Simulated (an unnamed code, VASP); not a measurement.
**CrCl3 in two plane-wave programs**

Wanted: the spread between two codes on one cell, functional and k mesh.

Method: plane waves, with VASP 6.6.1 beside it; single point at PBE, DFT+U, in the unnamed code.

In doubt: warnings of the run leave room for a lower electronic state, so energies may not be the lowest and differences between runs may mislead.

### Step 1. The starting structure

Symmetry: R-3, No. 148, trigonal system. Conventional cell: a = 5.996 Å, b = 5.996 Å, c = 17.885 Å, α = 90.00°, β = 90.00°, γ = 120.00°. Cr has 6 Cl at 2.35 Å nearest. Nearest to Cl lie 2 Cr at 2.35 Å. Cl has 2 Cr at 2.35 Å nearest. Cl has 2 Cr at 2.35 Å nearest. Farther neighbours and most contacts between anions are not listed.

### Step 2. The unnamed code: single point, PBE, DFT+U

The unnamed code runs on its default PAW (the set named soft_2) files.

With cell and atoms fixed, the geometry can't cause a difference; cores, projectors, grids and the points listed under the comparison can.

input.yaml reads:

```yaml
crystal:
  lattice:
    - [2.9980550308, 1.7309278791, 5.9617363935]
    - [-5.9961100616, 3.4618557582, 11.923472787]
    - [-2.9980550308, -1.7309278791, 11.923472787]
  atoms:
    - { symbol: Cr, position: [0.33346941, 0.0, 0.33346941], spin: 3.0 }
    - { symbol: Cr, position: [0.33346941, 0.5, 0.33346941], spin: -3.0 }
    - { symbol: Cr, position: [0.66653059, 0.0, 0.66653059], spin: -3.0 }
    - { symbol: Cr, position: [0.66653059, 0.5, 0.66653059], spin: 3.0 }
    - { symbol: Cl, position: [0.7189922, 0.82186062, 0.43065408] }
    - { symbol: Cl, position: [0.7189922, 0.32186062, 0.43065408] }
    - { symbol: Cl, position: [0.92562468, 0.14416906, 0.2810078] }
    - { symbol: Cl, position: [0.92562468, 0.64416906, 0.2810078] }
    - { symbol: Cl, position: [0.07437532, 0.85583094, 0.7189922] }
    - { symbol: Cl, position: [0.07437532, 0.35583094, 0.7189922] }
    - { symbol: Cl, position: [0.56934592, 0.67769156, 0.92562468] }
    - { symbol: Cl, position: [0.56934592, 0.17769156, 0.92562468] }
    - { symbol: Cl, position: [0.2810078, 0.17813938, 0.56934592] }
    - { symbol: Cl, position: [0.2810078, 0.67813938, 0.56934592] }
    - { symbol: Cl, position: [0.43065408, 0.32230844, 0.07437532] }
    - { symbol: Cl, position: [0.43065408, 0.82230844, 0.07437532] }
hamiltonian:
  xc: pbe
  pseudopotentials: { kind: paw }
  hubbard: { sites: [{ species: Cr, l: d, u_eff: 3.5 }] }
magnetization:
  spin_polarized: true
kpoints:
  mp_grid: { grid: [6, 3, 6] }
scf:
  occupations: { method: fermi_dirac, width: 0.1 }
  n_extra_bands: 16
output:
  forces: true
  stress: true
  eigenvalues: true
```

Command:

```bash
$ dft run input.yaml --threads 4 --pin off --max-ram 9216MiB --backend cpu --events-out ev --progress --plain --runs-dir out
```

Numbers of over 12 decimals in the logs are rounded to 6 here.

The log of the run:

```text
Cr: projections on atomic orbitals take those of the free atom [Ne] 3s2 3p6 3d5 4s1, of charge +0.00 (hamiltonian.pseudopotentials.projection_atoms); the dataset's partial waves leave at most 7.0e-7 of an orbital's norm unspanned inside its sphere
Cl: projections on atomic orbitals take those of the free atom [Ne] 3s2 3p5, of charge +0.00 (hamiltonian.pseudopotentials.projection_atoms); the dataset's partial waves leave at most 2.1e-7 of an orbital's norm unspanned inside its sphere
scf.n_extra_bands = 16 over 70 filled bands (N_el = 140.0): the run solves 86 bands
Engine: dft, aarch64-unknown-linux-gnu
Pseudopotentials: kind: paw
Pseudopotential: Cr, paw, valence charge 14, recommended cutoff 420 eV (normal), Cr.paw
Pseudopotential: Cl, paw, valence charge 7, recommended cutoff 420 eV (normal), Cl.paw
Functional definition: PBE
  parameter kappa = 0.804
  parameter beta = 0.066725
  exchange = pbe_x(kappa = kappa, mu = beta*pi^2/3)
  correlation = pbe_c(beta = beta)
Crystal: 16 atoms, lattice volume = 371.255 Å³
Basis set: ecut = 420 eV, 7217 PW (Γ), exchange–correlation on 96×192×180 points (8 copies of the dense FFT grid, shifted against one another)
Bands: 86, of which v1, the nominal top of the filled ones, is band 70 counted from 1 (69 counted from 0)
Symmetry: 2 space group operations
Space group: P-1 (ITA 2), of the structure as read, at distance tolerance 7.2e-5 Å
Magnetic group: BNS 2.7 (UNI 7), of the structure as read, at distance tolerance 7.2e-5 Å
k-points: 56 of 108
Non-local potential: Cr, projectors of the file, l = 0: 3, l = 1: 2, l = 2: 3, l = 3: 1
Non-local potential: Cl, projectors of the file, l = 0: 2, l = 1: 2, l = 2: 2
PAW form: soft (Blöchl's): semilocal exchange-correlation on the pseudo side does not see the compensation charge
PAW one-centre angular grid: Cr, 590 points (default); XC on 64 Gauss nodes
PAW one-centre angular grid: Cl, 110 points (default); XC on 64 Gauss nodes
Initial density: superposition of atomic densities (chi_scale 0.1, normalization cell, long waves kept (reshape's long-wave potential 0.17 eV rms))
Starting moments: Σ|m| = 12 μB on 4 of 16 sites
Starting magnetic order: antiferromagnet; a translation exchanges its spin sublattices: spin-degenerate at every k-point
Initial wavefunctions: pseudopotential atomic-orbital guess
Functional: x = pbe(κ = 0.804, μ = 0.219515), c = pbe(β = 0.066725)
SCF iter   1: F=—  HF=-26479.990152 eV  |F-HF|=—  |Δ(HF+E_count)|=         —  Δρ=5.67e-2 (↑5.67e-2 ↓5.67e-2)  dr2=7.80e1  dr2_m=1.27e0  M=0.000 μB ∫|m|=15.753 μB  β_m=1.00  ethr=3.10e-3  ⟨swp⟩=6.9  Hψ=18897  notcnv=0
preconditioner: auto → Resta (q_TF=auto, 2.319 Å⁻¹)  ε∞=8.0  [insulator: Δε(μ)=0.730 eV  Ē_g=7.563 eV  σ=0.100 eV  W_gap=0.95  n_scr=74 (ndim 8)  ℏωp=20.0 eV  f_vac=0.070  D(μ)=0.94/eV (n_scr^D=0)  ε∞_Penn≈8.0]
spin=Collinear: Resta preconditioning applied to the charge; magnetization (m = ρ↑ − ρ↓) channel mixes plain (no charge-response kernel on spin).
SCF iter   2: F=—  HF=-26473.218858 eV  |F-HF|=—  |Δ(HF+E_count)|=    6.77e0  Δρ=2.04e-2 (↑2.04e-2 ↓2.04e-2)  dr2=5.14e0  dr2_m=2.99e-1  M=0.000 μB ∫|m|=15.133 μB  β_m=1.00  ethr=3.10e-3  ⟨swp⟩=3.0  Hψ=10930  notcnv=0  defer=112
SCF iter   3: F=—  HF=-26474.108729 eV  |F-HF|=—  |Δ(HF+E_count)|=   8.90e-1  Δρ=1.17e-2 (↑1.17e-2 ↓1.17e-2)  dr2=2.53e0  dr2_m=1.01e-2  M=0.000 μB ∫|m|=15.204 μB  β_m=1.00  ethr=3.10e-3  ⟨swp⟩=3.0  Hψ=9789  notcnv=0  defer=332
SCF iter   4: F=—  HF=-26474.449060 eV  |F-HF|=—  |Δ(HF+E_count)|=   3.40e-1  Δρ=7.32e-3 (↑7.32e-3 ↓7.32e-3)  dr2=7.37e-1  dr2_m=4.41e-2  M=0.000 μB ∫|m|=15.401 μB  β_m=1.00  ethr=1.81e-3  ⟨swp⟩=3.0  Hψ=9091  notcnv=0  defer=336
SCF iter   5: F=—  HF=-26474.713865 eV  |F-HF|=—  |Δ(HF+E_count)|=   2.65e-1  Δρ=8.17e-3 (↑8.17e-3 ↓8.17e-3)  dr2=8.68e-1  dr2_m=7.06e-2  M=0.000 μB ∫|m|=14.778 μB  β_m=0.30  ethr=5.27e-4  ⟨swp⟩=3.0  Hψ=10821  notcnv=0  defer=350
SCF iter   6: F=—  HF=-26474.875469 eV  |F-HF|=—  |Δ(HF+E_count)|=   1.62e-1  Δρ=3.93e-3 (↑3.93e-3 ↓3.93e-3)  dr2=1.46e-1  dr2_m=2.55e-2  M=0.000 μB ∫|m|=14.735 μB  β_m=1.00  ethr=5.27e-4  ⟨swp⟩=3.0  Hψ=6684  notcnv=0  defer=350
SCF iter   7: F=—  HF=-26475.000856 eV  |F-HF|=—  |Δ(HF+E_count)|=   1.25e-1  Δρ=1.01e-3 (↑1.01e-3 ↓1.01e-3)  dr2=8.06e-3  dr2_m=1.08e-3  M=0.000 μB ∫|m|=14.662 μB  β_m=1.00  ethr=1.04e-4  ⟨swp⟩=3.0  Hψ=9028  notcnv=0  defer=350
SCF iter   8: F=—  HF=-26475.068725 eV  |F-HF|=—  |Δ(HF+E_count)|=   6.79e-2  Δρ=6.44e-4 (↑6.44e-4 ↓6.44e-4)  dr2=3.87e-3  dr2_m=4.63e-4  M=0.000 μB ∫|m|=14.553 μB  β_m=0.30  ethr=5.76e-6  ⟨swp⟩=2.5  Hψ=9315  notcnv=0  defer=329
SCF iter   9: F=—  HF=-26475.107102 eV  |F-HF|=—  |Δ(HF+E_count)|=   3.84e-2  Δρ=1.10e-3 (↑1.10e-3 ↓1.10e-3)  dr2=7.23e-3  dr2_m=2.94e-3  M=0.000 μB ∫|m|=14.442 μB  β_m=0.30  ethr=2.77e-6  ⟨swp⟩=2.4  Hψ=8931  notcnv=0  defer=317
SCF iter  10: F=—  HF=-26475.130362 eV  |F-HF|=—  |Δ(HF+E_count)|=   2.33e-2  Δρ=9.27e-4 (↑9.27e-4 ↓9.27e-4)  dr2=1.84e-3  dr2_m=2.63e-3  M=0.000 μB ∫|m|=14.382 μB  β_m=0.30  ethr=2.77e-6  ⟨swp⟩=2.3  Hψ=8489  notcnv=0  defer=300
[...]
SCF iter  13: F=—  HF=-26475.158697 eV  |F-HF|=—  |Δ(HF+E_count)|=   5.28e-3  Δρ=7.00e-4 (↑7.00e-4 ↓7.00e-4)  dr2=2.45e-4  dr2_m=1.61e-3  M=0.000 μB ∫|m|=14.240 μB  β_m=0.30  ethr=1.11e-6  ⟨swp⟩=2.1  Hψ=8017  notcnv=0  defer=294
SCF iter  14: F=—  HF=-26475.162129 eV  |F-HF|=—  |Δ(HF+E_count)|=   3.43e-3  Δρ=7.19e-4 (↑7.19e-4 ↓7.19e-4)  dr2=2.88e-4  dr2_m=1.72e-3  M=0.000 μB ∫|m|=14.197 μB  β_m=0.30  ethr=1.75e-7  ⟨swp⟩=2.1  Hψ=6946  notcnv=0  defer=288
SCF iter  15: F=—  HF=-26475.164462 eV  |F-HF|=—  |Δ(HF+E_count)|=   2.33e-3  Δρ=6.18e-4 (↑6.18e-4 ↓6.18e-4)  dr2=3.41e-5  dr2_m=1.30e-3  M=0.000 μB ∫|m|=14.169 μB  β_m=0.30  ethr=1.75e-7  ⟨swp⟩=2.0  Hψ=6989  notcnv=0  defer=285
Mixer restart at iter 15: flushing history
spin-set hold released at iteration 15 (site moments' squared step at or under half its running peak, from the soft ceiling on): the magnetisation degrees of freedom join the quasi-Newton model from the next iteration; the mixer history was flushed
SCF iter  16: F=—  HF=-26475.166049 eV  |F-HF|=—  |Δ(HF+E_count)|=   1.59e-3  Δρ=5.65e-4 (↑5.65e-4 ↓5.65e-4)  dr2=1.06e-4  dr2_m=1.07e-3  M=0.000 μB ∫|m|=14.141 μB  β_m=0.39  ethr=2.43e-8  ⟨swp⟩=2.2  Hψ=8674  notcnv=0  defer=285
SCF iter  17: F=—  HF=-26475.169074 eV  |F-HF|=—  |Δ(HF+E_count)|=   3.02e-3  Δρ=2.55e-4 (↑2.55e-4 ↓2.55e-4)  dr2=2.06e-4  dr2_m=1.68e-4  M=0.000 μB ∫|m|=14.060 μB  β_m=0.50  ethr=2.43e-8  ⟨swp⟩=3.0  Hψ=10858  notcnv=0  defer=281
SCF iter  18: F=—  HF=-26475.169532 eV  |F-HF|=—  |Δ(HF+E_count)|=   4.58e-4  Δρ=8.82e-5 (↑8.82e-5 ↓8.82e-5)  dr2=7.01e-6  dr2_m=2.48e-5  M=0.000 μB ∫|m|=14.003 μB  β_m=0.72  ethr=2.43e-8  ⟨swp⟩=2.2  Hψ=8830  notcnv=0  defer=279
SCF iter  19: F=—  HF=-26475.169567 eV  |F-HF|=—  |Δ(HF+E_count)|=   3.54e-5  Δρ=1.84e-5 (↑1.84e-5 ↓1.84e-5)  dr2=5.71e-6  dr2_m=1.34e-7  M=0.000 μB ∫|m|=13.997 μB  β_m=0.85  ethr=5.01e-9  ⟨swp⟩=2.0  Hψ=8505  notcnv=0  defer=279
SCF iter  20: F=—  HF=-26475.169568 eV  |F-HF|=—  |Δ(HF+E_count)|=   4.69e-7  Δρ=4.61e-6 (↑4.61e-6 ↓4.61e-6)  dr2=3.27e-7  dr2_m=1.29e-8  M=0.000 μB ∫|m|=13.997 μB  β_m=0.84  ethr=4.08e-9  ⟨swp⟩=2.1  Hψ=6916  notcnv=0  defer=279
SCF iter  21: F=-26475.169568 eV  HF=-26475.169568 eV  |F-HF|=1.48e-9  |Δ(HF+E_count)|=   3.15e-8  Δρ=9.40e-7 (↑9.40e-7 ↓9.40e-7)  dr2=1.15e-8  dr2_m=7.95e-10  M=0.000 μB ∫|m|=13.997 μB  ethr=7.14e-11  ⟨swp⟩=12.4  Hψ=21061  notcnv=0
SCF 1 converged in 21 iterations: F = -26475.169568 eV  dr2 = 1.15e-8
  greatest PAW one-centre occupation: 1.000 electrons in one spin orbital (limit 2), on the Cr atom at site 3 (counted from 0), in its partial waves of l = 0
WARN: an SCF from ferromagnetic starting moments (3.03, 3.03, 3.03, 3.03, 0.00, 0.00, 0.00, 0.00, 0.00, 0.00, 0.00, 0.00, 0.00, 0.00, 0.00, 0.00 Bohr magnetons, atom by atom) was not made, by what the run has read of turns of its moments that order reads lower: the deck asks for what bars it, or types moments that do (magnetization.spin_polarized, in the input reference, names some of the keys), or the run goes by sc [...]
SCF converged after 21 iterations
Magnetization: 0.0000 μB (70.0000 up, 70.0000 down)
Absolute magnetization: 13.9869 μB (∫|ρ↑−ρ↓|, with the PAW one-centre terms)
Spin contamination: 6.2982 ħ² per cell (⟨S²⟩ above its minimum at these occupations)
Per-site moments (μB) at R_I (Å): [(2.799094, 0.969680), (-2.799094, 0.969680), (-2.799094, 0.969680), (2.799094, 0.969680), (-0.057356, 0.969680), (0.057356, 0.969680), (-0.000467627, 0.969680), (0.000467627, 0.969680), (0.000467627, 0.969680), (-0.000467627, 0.969680), (0.057930, 0.969680), (-0.057930, 0.969680), (0.057356, 0.969680), (-0.057356, 0.969680), (-0.057930, 0.969680), (0.057930, 0.969680)]
Free energy (F): -26475.169568 eV
Harris-Foulkes:  -26475.169568 eV  (|F-HF|=1.48e-9)
Internal energy: -26475.169546 eV  (E = F + TS)
E sigma→0 (E₀):  -26475.169557 eV
Entropy (-TS):   -0.000021 eV (-0.001 meV/atom)
Fermi energy:    4.119583 eV
--- Per-component energies (eV) ---
  E_band       = -1665.027086
  E_kinetic    = 3289.951970
  E_local      = -14080.753661  (includes V_loc(G=0)·N_el)
  E_nonlocal   = 664.975374
  E_hartree    = 5781.410419
  E_xc         = -1837.100515
  E_vxc        = -2167.030586  (∫ρ·V_xc dr)
  E_hubbard    = 7.585771  (on-site DFT+U / exact-exchange correction)
  E_vhub       = -16.286401  (the Hubbard potential's part of the band-sum identity)
  E_paw        = -12694.105932  (= ΣΔE_a)
  E_vpaw       = -918.717597  (= ΣTr[D̂ρ^β])
  E_aug_tail   = 0.002600  (compensation charges beyond the density's cutoff)
  E_ewald      = -7607.135573
  E_smearing   = -0.000021  (= −TS)
  E_closure    = -0.000000  (closes the sum)
  Σ components = -26475.169568   (vs F -26475.169568, Δ=0.00e0)
--- Forces (eV/Å), atoms counted from 1 ---
  atom   1  Cr    -0.00804042    -0.00347110    -0.01247107
  atom   2  Cr    -0.00804042    -0.00347110    -0.01247107
  atom   3  Cr     0.00804042     0.00347110     0.01247107
  atom   4  Cr     0.00804042     0.00347110     0.01247107
  atom   5  Cl     0.05899164     0.11068266     0.19447050
  atom   6  Cl     0.05899164     0.11068266     0.19447050
  atom   7  Cl    -0.07041826     0.13518559    -0.22510033
  atom   8  Cl    -0.07041826     0.13518559    -0.22510033
  atom   9  Cl     0.07041826    -0.13518559     0.22510033
  atom  10  Cl     0.07041826    -0.13518559     0.22510033
  atom  11  Cl     0.12492003    -0.01637500    -0.19330588
  atom  12  Cl     0.12492003    -0.01637500    -0.19330588
  atom  13  Cl    -0.05899164    -0.11068266    -0.19447050
  atom  14  Cl    -0.05899164    -0.11068266    -0.19447050
  atom  15  Cl    -0.12492003     0.01637500     0.19330588
  atom  16  Cl    -0.12492003     0.01637500     0.19330588
  max |Σ_I F_I| component: 5.55e-17 eV/Å
--- Stress (GPa, compression-positive) ---
        2.709275      -0.053164       0.011850
       -0.053163       2.769891      -0.020349
        0.011846      -0.020346       2.443038
  P = ⅓ Tr σ = 2.6407 GPa (26.407 kbar)
--- Band table (eV; the first three rows and the last of 112) ---
  k-point 0 ↑: bands = [... 66 lower, 2.5670, 2.7222, 2.7505, 2.7758, 5.4779, 5.5224, 5.5608, 5.6252, ... 12 higher]
  k-point 1 ↑: bands = [... 66 lower, 2.5761, 2.6745, 2.7357, 2.7828, 5.4575, 5.5146, 5.5951, 5.6230, ... 12 higher]
  k-point 2 ↑: bands = [... 66 lower, 2.5681, 2.6714, 2.7314, 2.7974, 5.4481, 5.5177, 5.5829, 5.6086, ... 12 higher]
  k-point 55 ↓: bands = [... 66 lower, 2.5481, 2.5855, 2.7844, 2.8184, 5.4335, 5.4796, 5.5436, 5.6134, ... 12 higher]
Occupation matrices written to <dir>
```

Wall time 2 min (4 threads of Arm Neoverse V1, shared host); peak memory 3.6 GiB; 7.5 min of CPU time.

The run ends at a pressure of 2.64 GPa, with forces up to 0.27 eV/Å.

(Continued in part 2 of 2.)

[Lines on the potential files, build, host, timing and source positions are cut from VASP's logs without a mark.]

[Logs are printed without paths, hosts, clocks, repeated set-up lines and the standing remarks that a program may print on its own settings, such as how far it seeks lower states.]

[Hosts, paths, dates, database ids (printed as entryN), source tags and the programs' standing remarks are cut or masked in the printed files.]
